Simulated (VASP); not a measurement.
A run of VASP 6.6.1:

Contents of INCAR:

```
PREC = Accurate
ENCUT = 520
EDIFF = 1E-6
ISMEAR = 0
SIGMA = 0.1
LREAL = F
LASPH = T
NELM = 80
ALGO = Fast
ISIF = 2
LWAVE = F
LCHARG = F
GGA = PE
IVDW = 12
NBANDS = 16
```

Contents of KPOINTS:

```
regular mesh
0
Gamma
  18 18 18
```

File POSCAR:

```
MgRh
1.0
    3.0738154317      0.0000000000      0.0000000000
    0.0000000000      3.0738154317      0.0000000000
    0.0000000000      0.0000000000      3.0738154317
Mg Rh
1 1
Direct
    0.0000000000      0.0000000000      0.0000000000
    0.5000000000      0.5000000000      0.5000000000
```

Potentials or basis: VASP PAW PBE potentials, release 64 (Mg, Rh_pv).

Command:

```bash
$ cat potpaw_PBE.64/Mg/POTCAR potpaw_PBE.64/Rh_pv/POTCAR > POTCAR
$ mpirun -np 1 vasp_std > vasp.out
```

Hardware: 1 thread of AMD EPYC 7R13 Processor (Zen 3) (shared host).

Question: How long does it take, and how much memory?

Answer: Wall time 82 s on 1 thread of AMD EPYC 7R13 Processor (Zen 3) (shared host), peak memory 0.19 GiB. Counts: scf iterations 12, k points 220.
